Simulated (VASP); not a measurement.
# Band-edge properties of GaN, part 3 of 8

Aim: the gap of GaN, the masses at its band edges and their response to strain. The start is a computed cell from the Materials Project.

VASP 6.6.1, plane waves and PAW; the level of theory is named at each step.

Still holding for the runs below: LASPH is switched on together with spin-orbit coupling, so the change from the scalar run holds both.

So far, least gap on mesh and path (eV): step 3 (bands on a dense mesh, LDA) 0.212; step 5 (bands with spin-orbit coupling, LDA, spin-orbit coupling) 0.211.

## 6. Effective masses with spin-orbit coupling

Level of this step: LDA, spin-orbit coupling; plane waves and PAW (Ga_d, N) (VASP).

The masses are taken again with the coupling, at the edges of the step before.

INCAR reads:

```
SYSTEM = GaN
PREC = Accurate
ENCUT = 520
EDIFF = 1E-08
NELM = 100
ISMEAR = 0
SIGMA = 0.02
LREAL = .FALSE.
ALGO = Normal
GGA = CA
LNONCOLLINEAR = .TRUE.
MAGMOM = 0 0 0 0 0 0
NBANDS = 30
GGA_COMPAT = .FALSE.
LASPH = .TRUE.
LSORBIT = .TRUE.
LORBIT = 11
LWAVE = .FALSE.
LCHARG = .FALSE.
KPAR = 4
```

POSCAR reads:

```
GaN
1.0
    0.0000000000      2.1352350000      2.1352350000
    2.1352350000      0.0000000000      2.1352350000
    2.1352350000      2.1352350000      0.0000000000
Ga N
1 1
Direct
    0.0000000000      0.0000000000      0.0000000000
    0.5000000000      0.5000000000      0.5000000000
```

KPOINTS reads:

```
Automatic mesh
0
Gamma
12 12 12
0 0 0
```

KPOINTS_OPT reads:

```
points round the band edges
26
Reciprocal
  0.1750000000   0.1750000000   0.3500000000 1
  0.5000000000   0.5000000000   0.0000000000 1
  0.1750000000   0.1722813344   0.3472813344 1
  0.1750000000   0.1777186656   0.3527186656 1
  0.1722813344   0.1750000000   0.3472813344 1
  0.1777186656   0.1750000000   0.3527186656 1
  0.1722813344   0.1722813344   0.3500000000 1
  0.1777186656   0.1777186656   0.3500000000 1
  0.1750000000   0.1648050039   0.3398050039 1
  0.1750000000   0.1851949961   0.3601949961 1
  0.1648050039   0.1750000000   0.3398050039 1
  0.1851949961   0.1750000000   0.3601949961 1
  0.1648050039   0.1648050039   0.3500000000 1
  0.1851949961   0.1851949961   0.3500000000 1
  0.5000000000   0.4972813344  -0.0027186656 1
  0.5000000000   0.5027186656   0.0027186656 1
  0.4972813344   0.5000000000  -0.0027186656 1
  0.5027186656   0.5000000000   0.0027186656 1
  0.4972813344   0.4972813344   0.0000000000 1
  0.5027186656   0.5027186656   0.0000000000 1
  0.5000000000   0.4898050039  -0.0101949961 1
  0.5000000000   0.5101949961   0.0101949961 1
  0.4898050039   0.5000000000  -0.0101949961 1
  0.5101949961   0.5000000000   0.0101949961 1
  0.4898050039   0.4898050039   0.0000000000 1
  0.5101949961   0.5101949961   0.0000000000 1
```

The projector-augmented-wave data sets are Ga_d and N (LDA family, release 64).

The run is started by

```console
$ mpirun -np 4 vasp_ncl
```

Log:

```text
[... set-up lines as in an earlier step ...]
 entering main loop
       N       E                     dE             d eps       ncg     rms          rms(c)
[... 11 cycles as in an earlier step ...]
DAV:  12    -0.130436308236E+02   -0.18036E-06   -0.98732E-06  5030   0.297E-02    0.168E-02
DAV:  13    -0.130436308196E+02    0.39795E-08   -0.22508E-07  5334   0.466E-03    0.168E-02
DAV:  14    -0.130436306520E+02    0.16758E-06   -0.25242E-06  6018   0.488E-02    0.144E-02
DAV:  15    -0.130436300874E+02    0.56466E-06   -0.65100E-07  5844   0.255E-02    0.817E-03
DAV:  16    -0.130436299911E+02    0.96320E-07   -0.93304E-08  6940   0.908E-03    0.621E-03
DAV:  17    -0.130436299560E+02    0.35051E-07   -0.22957E-08  4818   0.393E-03    0.523E-03
DAV:  18    -0.130436299161E+02    0.39963E-07   -0.17897E-08  4736   0.508E-03    0.355E-03
DAV:  19    -0.130436298768E+02    0.39292E-07   -0.48262E-08  5784   0.862E-03    0.119E-03
DAV:  20    -0.130436298737E+02    0.30195E-08   -0.13319E-08  3866   0.205E-03
   1 F= -.13043630E+02 E0= -.13043630E+02  d E =-.258189E-14  mag=     0.0000    -0.0000    -0.0000
 Start KPOINTS_OPT (optional k-point list driver)
k-point batch [1-26\26]
       N       E                     dE             ncg
DAV:   1     0.247522180204E+04   -0.12647E+05     1942
DAV:   2    -0.898464863787E+03   -0.33737E+04     1602
DAV:   3    -0.133613058875E+04   -0.43767E+03     1776
DAV:   4    -0.134789923128E+04   -0.11769E+02     1818
DAV:   5    -0.134806302084E+04   -0.16379E+00     1876
DAV:   6    -0.134806910082E+04   -0.60800E-02     2126
DAV:   7    -0.134806927138E+04   -0.17057E-03     2070
DAV:   8    -0.134806927348E+04   -0.20928E-05     2112
DAV:   9    -0.134806927349E+04   -0.12535E-07     1458
DAV:  10    -0.134806927349E+04    0.73669E-10     1180
```

The job ended after 25 s (4 MPI ranks of Intel Xeon Platinum 8488C (Sapphire Rapids), shared host; peak memory 0.99 GiB; 94 s of CPU time).

From OUTCAR (step 6):

```text
   NELECT =      18.0000    total number of electrons

 E-fermi :   7.3970

 k-point     1 :       0.0000    0.0000    0.0000
  band No.  band energies     occupation
    ...
     14       6.7619      1.00000
     15       6.8139      1.00000
     16       6.8139      1.00000
     17       6.8139      1.00000
     18       6.8139      1.00000
     19       9.2443      0.00000
     20       9.2443      0.00000
     21      21.7547      0.00000
     22      21.7547      0.00000
     23      21.7547      0.00000
    ...

  Total       -1.5247818     -1.5247818     -1.5247818     -0.0000000      0.0000000      0.0000000
  in kB     -125.4732828   -125.4732828   -125.4732828     -0.0000000      0.0000000      0.0000000
  external PRESSURE =    -125.4732828 kB  Pullay stress =       0.0000000 kB

 POSITION                                       TOTAL-FORCE (eV/Angst)
 -----------------------------------------------------------------------------------
      0.00000      0.00000      0.00000        -0.000000      0.000000     -0.000000
      2.13524      2.13524      2.13524         0.000000      0.000000      0.000000
 -----------------------------------------------------------------------------------
    total drift:                                0.000000     -0.000000     -0.000000

  FREE ENERGIE OF THE ION-ELECTRON SYSTEM (eV)
  ---------------------------------------------------
  free  energy   TOTEN  =       -13.0436298737 eV

  energy  without entropy=      -13.0436298737  energy(sigma->0) =      -13.04362987

 Spin-Orbit-Coupling matrix elements
 Ion:    1  E_soc:     -0.0099190
 Ion:    2  E_soc:     -0.0000848

 magnetization (x)
# of ion       s       p       d       tot
------------------------------------------
    1        0.000   0.000   0.000   0.000
    2       -0.000   0.000   0.000   0.000
--------------------------------------------------
tot         -0.000   0.000   0.000   0.000

 magnetization (y)
# of ion       s       p       d       tot
------------------------------------------
    1        0.000   0.000   0.000   0.000
    2       -0.000   0.000   0.000   0.000
--------------------------------------------------
tot          0.000   0.000   0.000   0.000

 magnetization (z)
# of ion       s       p       d       tot
------------------------------------------
    1        0.000   0.000  -0.000   0.000
    2        0.000   0.000   0.000   0.000
--------------------------------------------------
tot          0.000   0.000  -0.000   0.000

[... 8 parts as in an earlier step ...]

[... 9 further parts left out ...]
```

Numbers from this step:

- SCF cycles: 20
- pressure: -12.55 GPa

The spin moment in the PAW sphere vanishes on all atoms.

On-site spin-orbit energy by atom:

| atom | on-site spin-orbit energy (eV) |
| --- | --- |
| Ga1 | -0.0099 |
| N2 | -0.0001 |

Central differences; holes have negative curvature. Effective masses along the Cartesian axes:

| edge | band from the gap | direction | step (Å⁻¹) | mass (electron masses) |
| --- | --- | --- | --- | --- |
| VBM | -1 | x | 0.008 | -0.4506 |
| VBM | -2 | x | 0.008 | -0.4506 |
| VBM | -1 | y | 0.008 | -0.4506 |
| VBM | -2 | y | 0.008 | -0.4506 |
| VBM | -1 | z | 0.008 | -4.214 |
| VBM | -2 | z | 0.008 | -4.214 |
| VBM | -1 | x | 0.03 | -0.4508 |
| VBM | -2 | x | 0.03 | -0.4508 |
| VBM | -1 | y | 0.03 | -0.4508 |
| VBM | -2 | y | 0.03 | -0.4508 |
| VBM | -1 | z | 0.03 | -4.211 |
| VBM | -2 | z | 0.03 | -4.211 |
| CBM | 1 | x | 0.008 | 0.1653 |
| CBM | 2 | x | 0.008 | 0.1653 |
| CBM | 1 | y | 0.008 | 0.1653 |
| CBM | 2 | y | 0.008 | 0.1653 |
| CBM | 1 | z | 0.008 | 0.4555 |
| CBM | 2 | z | 0.008 | 0.4555 |
| CBM | 1 | x | 0.03 | 0.166 |
| CBM | 2 | x | 0.03 | 0.166 |
| CBM | 1 | y | 0.03 | 0.166 |
| CBM | 2 | y | 0.03 | 0.166 |
| CBM | 1 | z | 0.03 | 0.4557 |
| CBM | 2 | z | 0.03 | 0.4557 |

(Continued in part 4 of 8.)

[Lines on the potential files, build, host, timing and source positions are cut from VASP's logs without a mark.]

[Logs are printed without paths, hosts, clocks, repeated set-up lines and the standing remarks that a program may print on its own settings, such as how far it seeks lower states.]

[Hosts, paths, dates, database ids (printed as entryN), source tags and the programs' standing remarks are cut or masked in the printed files.]

[In band tables of VASP the shares of atoms and orbitals are scaled to a sum of 1 inside the atoms' spheres.]
